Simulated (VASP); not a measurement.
# Zr3ZnN2 (P1) in VASP: single point with PBE

Aim: the single point of Zr3ZnN2 with PBE.

All numbers are computed with VASP 6.6.1; they aren't measurements. Logs are shortened: lines on timing, memory, paths and dates and some standing lists are left out, and cuts for length are marked.

## (1) The cell of the first run

The typed cell holds 6 atoms: a = 3.076 Å, b = 5.564 Å, c = 7.006 Å, α = 113.13°, β = 90.27°, γ = 90.04°.

## (2) Single point, PBE

Contents of INCAR:

```
SYSTEM = Zr3ZnN2
PREC = Accurate
ENCUT = 520
EDIFF = 1E-7
ISMEAR = 0
SIGMA = 0.1
LREAL = .False.
LASPH = .True.
NELM = 80
ALGO = Normal
ISIF = 2
LWAVE = .False.
LCHARG = .False.
GGA = PE
NBANDS = 38
```

Contents of KPOINTS:

```
regular mesh
0
Gamma
  6 4 4
  0 0 0
```

Contents of POSCAR:

```
Zr3ZnN2
1.0
    3.0730088076     -0.0000790531      0.1278638348
   -0.0009305537      5.5632334571     -0.0662156622
   -0.3023095980     -2.6749984905      6.4683062305
Zr Zn N
3 1 2
Direct
    0.0842787337      0.7914982356      0.5851515481
    0.0825339577      0.1790137244      0.3576247238
    0.5788368028      0.5852680677      0.1693694404
    0.5880030346      0.9895465930      0.9758865307
    0.5832621083      0.4859857020      0.4564829332
    0.5830853628      0.9686876773      0.4554848238
```

Potentials or basis: VASP PAW PBE potentials, release 64 (Zr_sv, Zn, N).

Started as:

```bash
> cat potpaw_PBE.64/Zr_sv/POTCAR potpaw_PBE.64/Zn/POTCAR potpaw_PBE.64/N/POTCAR > POTCAR
> mpirun -np 1 vasp_std > vasp.out
```

OUTCAR:

```text
SYSTEM = Zr3ZnN2
   PREC = Accurate
   ENCUT = 520
   EDIFF = 1E-7
   ISMEAR = 0
   LREAL = .False.
   LASPH = .True.
   NELM = 80
   ISIF = 2
   GGA = PE

 ion  position               nearest neighbor table
   1  0.084  0.791  0.585-   5 2.20   6 2.21   6 2.21   5 2.21   4 2.95   4 2.95   3 3.09   3 3.09
                             2 3.14   2 3.14
   2  0.083  0.179  0.358-   5 2.20   6 2.20   6 2.20   5 2.20   4 2.88   4 2.92   1 3.14   1 3.14
                             3 3.40   3 3.40   3 3.40   3 3.41
   3  0.579  0.585  0.169-   6 2.28   5 2.29   4 3.05   4 3.05   1 3.09   1 3.09   2 3.40   2 3.40
                             2 3.40   2 3.41
   4  0.588  0.990  0.976-   2 2.88   2 2.92   1 2.95   1 2.95   3 3.05   3 3.05
   5  0.583  0.486  0.456-   2 2.20   2 2.20   1 2.20   1 2.21   3 2.29
   6  0.583  0.969  0.455-   2 2.20   2 2.20   1 2.21   1 2.21   3 2.28

  LATTYP: Found a triclinic cell.
 ALAT       =     7.0299800467
 B/A-ratio  =     0.7914144202
 C/A-ratio  =     0.4375073272
 COS(alpha) =     0.0006875917
 COS(beta)  =     0.0052489475
 COS(gamma) =     0.3999849805

  Lattice vectors:

 A1 = (  -0.3032401517,   2.8882349666,   6.4020905683)
 A2 = (  -0.0009305537,   5.5632334571,  -0.0662156622)
 A3 = (  -3.0730088076,   0.0000790531,  -0.1278638348)

Analysis of symmetry for initial positions (statically):
=====================================================================
 Subroutine PRICEL returns:
 Original cell was already a primitive cell.

 Routine SETGRP: Setting up the symmetry group for a
 triclinic supercell.

 Subroutine GETGRP returns: Found  1 space group operations
 (whereof  1 operations were pure point group operations)
 out of a pool of  2 trial point group operations.

The static configuration has the point symmetry C_1 .

Analysis of symmetry for dynamics (positions and initial velocities):
=====================================================================
 Subroutine PRICEL returns:
 Original cell was already a primitive cell.

 Routine SETGRP: Setting up the symmetry group for a
 triclinic supercell.

 Subroutine GETGRP returns: Found  1 space group operations
 (whereof  1 operations were pure point group operations)
 out of a pool of  2 trial point group operations.

The dynamic configuration has the point symmetry C_1 .

 Subroutine INISYM returns: Found  1 space group operations
 (whereof  1 operations are pure point group operations),
 and found     1 'primitive' translations

----------------------------------------------------------------------------------------

                                     Primitive cell

  volume of cell :     110.2523

  direct lattice vectors                    reciprocal lattice vectors
     3.073008808 -0.000079053  0.127863835     0.324778328  0.000236156  0.015276847
    -0.000930554  5.563233457 -0.066215662    -0.003097660  0.180638491  0.074559123
    -0.302309598 -2.674998491  6.468306230    -0.006451846  0.001844517  0.155061246

  length of vectors
     3.075667781  5.563627583  7.006139701     0.325137510  0.195445447  0.155206374

  position of ions in fractional coordinates (direct lattice)
     0.084278734  0.791498236  0.585151548
     0.082533958  0.179013724  0.357624724
     0.578836803  0.585268068  0.169369440
     0.588003035  0.989546593  0.975886531
     0.583262108  0.485985702  0.456482933
     0.583085363  0.968687677  0.455484824

  ion indices of the primitive-cell ions
   primitive index   ion index
                 1           1
                 2           2
                 3           3
                 4           4
                 5           5
                 6           6

----------------------------------------------------------------------------------------

 KPOINTS: regular mesh

Automatic generation of k-mesh.
 Grid dimensions read from file:
 generate k-points for:    6    4    4

 Generating k-lattice:

  Cartesian coordinates                     Fractional coordinates (reciprocal lattice)
     0.054129721  0.000039359  0.002546141     0.166666667  0.000000000  0.000000000
    -0.000774415  0.045159623  0.018639781     0.000000000  0.250000000  0.000000000
    -0.001612962  0.000461129  0.038765312     0.000000000  0.000000000  0.250000000

  Length of vectors
     0.054189585  0.048861362  0.038801594

  Shift w.r.t. Gamma in fractional coordinates (k-lattice)
     0.000000000  0.000000000  0.000000000

 Subroutine IBZKPT returns following result:
 ===========================================

 Found     52 irreducible k-points:

 Following reciprocal coordinates:
            Coordinates               Weight
  0.000000  0.000000  0.000000      1.000000
  0.166667  0.000000  0.000000      2.000000
  0.333333  0.000000  0.000000      2.000000
  0.500000  0.000000  0.000000      1.000000
 -0.000000  0.250000  0.000000      2.000000
  0.166667  0.250000  0.000000      2.000000
[... 16 lines left out ...]
  0.333333  0.250000  0.250000      2.000000
  0.500000  0.250000  0.250000      2.000000
 [... further k-points ...]
   k-points           NKPTS =     52   k-points in BZ     NKDIM =     52   number of bands    NBANDS=     38
   number of dos      NEDOS =    301   number of ions     NIONS =      6
   total plane-waves  NPLWV =  54432
   dimension x,y,z NGX =    24 NGY =   42 NGZ =   54
   dimension x,y,z NGXF=    48 NGYF=   84 NGZF=  108
   ions per type =               3   1   2
   NGX,Y,Z   is equivalent  to a cutoff of  12.97, 12.55, 12.81 a.u.
   NGXF,Y,Z  is equivalent  to a cutoff of  25.94, 25.10, 25.63 a.u.
 SYSTEM =  Zr3ZnN2
   PREC   = accura    normal or accurate (medium, high low for compatibility)
   ISTART =      0    job   : 0-new  1-cont  2-samecut
   ICHARG =      2    charge: 1-file 2-atom 10-const
   ISPIN  =      1    spin polarized calculation?
   LNONCOLLINEAR =      F non collinear calculations
   LSORBIT =      F    spin-orbit coupling
   LASPH  =      T    aspherical Exc in radial PAW
   ENCUT  =  520.0 eV  38.22 Ry    6.18 a.u.   5.72 10.34 13.03*2*pi/ulx,y,z
   NELM   =     80;   NELMIN=  2; NELMDL= -5     # of ELM steps
   EDIFF  = 0.1E-06   stopping-criterion for ELM
   LREAL  =      F    real-space projection
   EDIFFG = 0.1E-05   stopping-criterion for IOM
   NSW    =      0    number of steps for IOM
   IBRION =     -1    ionic relax: 0-MD 1-quasi-New 2-CG
   NFREE  =      0    steps in history (QN), initial steepest desc. (CG)
   ISIF   =      2    stress and relaxation
   ISYM   =      2    0-nonsym 1-usesym 2-fastsym
   POTIM  = 0.5000    time-step for ionic-motion
   TEBEG  =    0.0;   TEEND  =   0.0 temperature during run
   PSTRESS=    0.0 pullay stress
   NELECT =      58.0000    total number of electrons
   NUPDOWN=      -1.0000    fix difference up-down
   EMIN   =  10.00;   EMAX   =-10.00  energy-range for DOS
   EFERMI =   0.00;   METHOD = LEGACY
   ISMEAR =     0;   SIGMA  =   0.10  broadening in eV -4-tet -1-fermi 0-gaus
   EFERMI_NEDOS =   21; number of points for ismear=-14 and -15
   IALGO  =     38    algorithm
   IMIX   =      4    mixing-type and parameters
     AMIX     =   0.40;   BMIX     =  1.00
     AMIX_MAG =   1.60;   BMIX_MAG =  1.00
  volume/ion in A,a.u.               =      18.38       124.00
  Fermi-wavevector in a.u.,A,eV,Ry     =   1.321564  2.497394 23.763005  1.746532
  Thomas-Fermi vector in A             =   2.451309
   LORBIT       =      0    0 simple, 1 ext, 2 COOP (PROOUT), +10 PAW based schemes
   GGA     = PE    functional components
   LHFCALC =     F    Hartree Fock is set to
   AEXX    =    0.0000 exact exchange contribution
   IVDW    =     0    specifies the selected vdW correction
   LEPSILON=     F    determine dielectric tensor
   LRPA    =     F    only Hartree local field effects (RPA)
 non-spin polarized calculation
 Gauss-broadening in eV      SIGMA  =   0.10
  energy-cutoff  :      520.00
  volume of cell :      110.25
 maximum number of plane-waves:      2991
   NGX = 11   NGY = 21   NGZ = 27

 number of electron      57.9999997 magnetization

 Free energy of the ion-electron system (eV)
  ---------------------------------------------------
  ext. energy  EPLUGINS =         0.00000000
  ---------------------------------------------------
  free energy    TOTEN  =       -48.49833030 eV

  energy without entropy =      -48.48091947  energy(sigma->0) =      -48.48962488

 E-fermi :   6.3673     XC(G=0): -10.4197

 val. band max:        6.3569514666   @ k =   0.3333   0.2500   0.2500
 cond. band min:       6.3915651268   @ k =   0.1667   0.0000   0.5000
 fundamental gap:      0.0346136601
 Fermi energy:         6.3673071888

 k-point     1 :       0.0000    0.0000    0.0000
  band No.  band energies     occupation
      1     -42.5932      2.00000
      2     -42.5022      2.00000
      3     -42.4621      2.00000
      4     -21.1737      2.00000
      5     -21.0600      2.00000
      6     -20.6460      2.00000
[... 30 lines left out ...]
     37      10.4115      0.00000
     38      10.4494      0.00000

 k-point     2 :       0.1667    0.0000    0.0000
  band No.  band energies     occupation
      1     -42.5678      2.00000
      2     -42.4868      2.00000
      3     -42.4425      2.00000
      4     -21.1014      2.00000
      5     -21.0359      2.00000
      6     -20.6222      2.00000
[... 30 lines left out ...]
     37      10.3489      0.00000
     38      10.6000      0.00000

 k-point     3 :       0.3333    0.0000    0.0000
  band No.  band energies     occupation
      1     -42.5137      2.00000
      2     -42.4591      2.00000
      3     -42.4025      2.00000
      4     -21.1706      2.00000
      5     -20.9416      2.00000
      6     -20.8322      2.00000
[... 30 lines left out ...]
     37       9.7910      0.00000
     38      10.5724      0.00000

 k-point     4 :       0.5000    0.0000    0.0000
  band No.  band energies     occupation
      1     -42.4826      2.00000
      2     -42.4491      2.00000
      3     -42.3822      2.00000
      4     -21.3509      2.00000
      5     -21.0093      2.00000
      6     -20.9133      2.00000
[... 30 lines left out ...]
     37      10.4490      0.00000
     38      11.0088      0.00000
[... 703 lines left out ...]
      4     -21.1327      2.00000
      5     -20.9406      2.00000
      6     -20.6890      2.00000
[... 30 lines left out ...]
     37      10.2967      0.00000
     38      10.5459      0.00000

 k-point    23 :       0.3333    0.2500    0.2500
  band No.  band energies     occupation
      1     -42.5100      2.00000
      2     -42.4540      2.00000
      3     -42.4114      2.00000
      4     -21.1510      2.00000
      5     -20.9624      2.00000
      6     -20.8407      2.00000
[... 30 lines left out ...]
     37      10.3605      0.00000
     38      10.6877      0.00000

 k-point    24 :       0.5000    0.2500    0.2500
  band No.  band energies     occupation
      1     -42.4826      2.00000
      2     -42.4397      2.00000
      3     -42.3916      2.00000
      4     -21.3149      2.00000
      5     -21.0706      2.00000
      6     -20.9709      2.00000
[... 30 lines left out ...]
     37      10.4804      0.00000
     38      10.9825      0.00000

 [... further k-points ...]
[... 5 lines left out ...]
  --------------------------------------------------------------------------------------
  -------------------------------------------------------------------------------------
  Total        0.1312282      0.1232795      0.0890418      0.0397088     -0.0153858      0.0536851
  in kB        1.9069968      1.7914875      1.2939478      0.5770443     -0.2235854      0.7801476
  external PRESSURE =       1.6641440 kB  Pullay stress =       0.0000000 kB

 VOLUME and BASIS-vectors are now :
 -----------------------------------------------------------------------------
  energy-cutoff  :      520.00
  volume of cell :      110.25
      direct lattice vectors                 reciprocal lattice vectors
     3.073008808 -0.000079053  0.127863835     0.324778328  0.000236156  0.015276847
    -0.000930554  5.563233457 -0.066215662    -0.003097660  0.180638491  0.074559123
    -0.302309598 -2.674998491  6.468306230    -0.006451846  0.001844517  0.155061246

 POSITION                                       TOTAL-FORCE (eV/Angst)
 -----------------------------------------------------------------------------------
      0.08136      2.83800      3.74331        -0.001993      0.001337      0.014533
      0.14535      0.03924      2.31193         0.000543     -0.002542     -0.005959
      1.72702      2.80287      1.13079         0.003290      0.004392     -0.020780
      1.51100      2.89454      6.32199         0.000979     -0.000353     -0.014160
      1.65392      1.48251      2.99507        -0.004517      0.001225      0.010627
      1.65323      4.17057      2.95663         0.001697     -0.004059      0.015740
 -----------------------------------------------------------------------------------
    total drift:                                0.000574      0.000521      0.000171

  FREE ENERGIE OF THE ION-ELECTRON SYSTEM (eV)
  ---------------------------------------------------
  free  energy   TOTEN  =       -48.4983303017 eV

  energy  without entropy=      -48.4809194669  energy(sigma->0) =      -48.48962488
```

Wall time 4 min (1 thread of Oxide Virtual Turin-like, shared host); peak memory 0.31 GiB.

What came out:

| Item | Value |
| --- | --- |
| Free energy | -48.4983 eV |
| Pressure | 0.2 GPa |
| Largest force | 0.021 eV/Å |
| Band gap on the k mesh | zero (bands 29 and 30 overlap by 0.96 eV) |

Forces on the atoms (eV/Å):
```
Zr  -0.002  0.001  0.015
Zr   0.001 -0.003 -0.006
Zr   0.003  0.004 -0.021
Zn   0.001  0.000 -0.014
N   -0.005  0.001  0.011
N    0.002 -0.004  0.016
```

The gap in the log of VASP goes by the Fermi energy; the results here count the filled bands.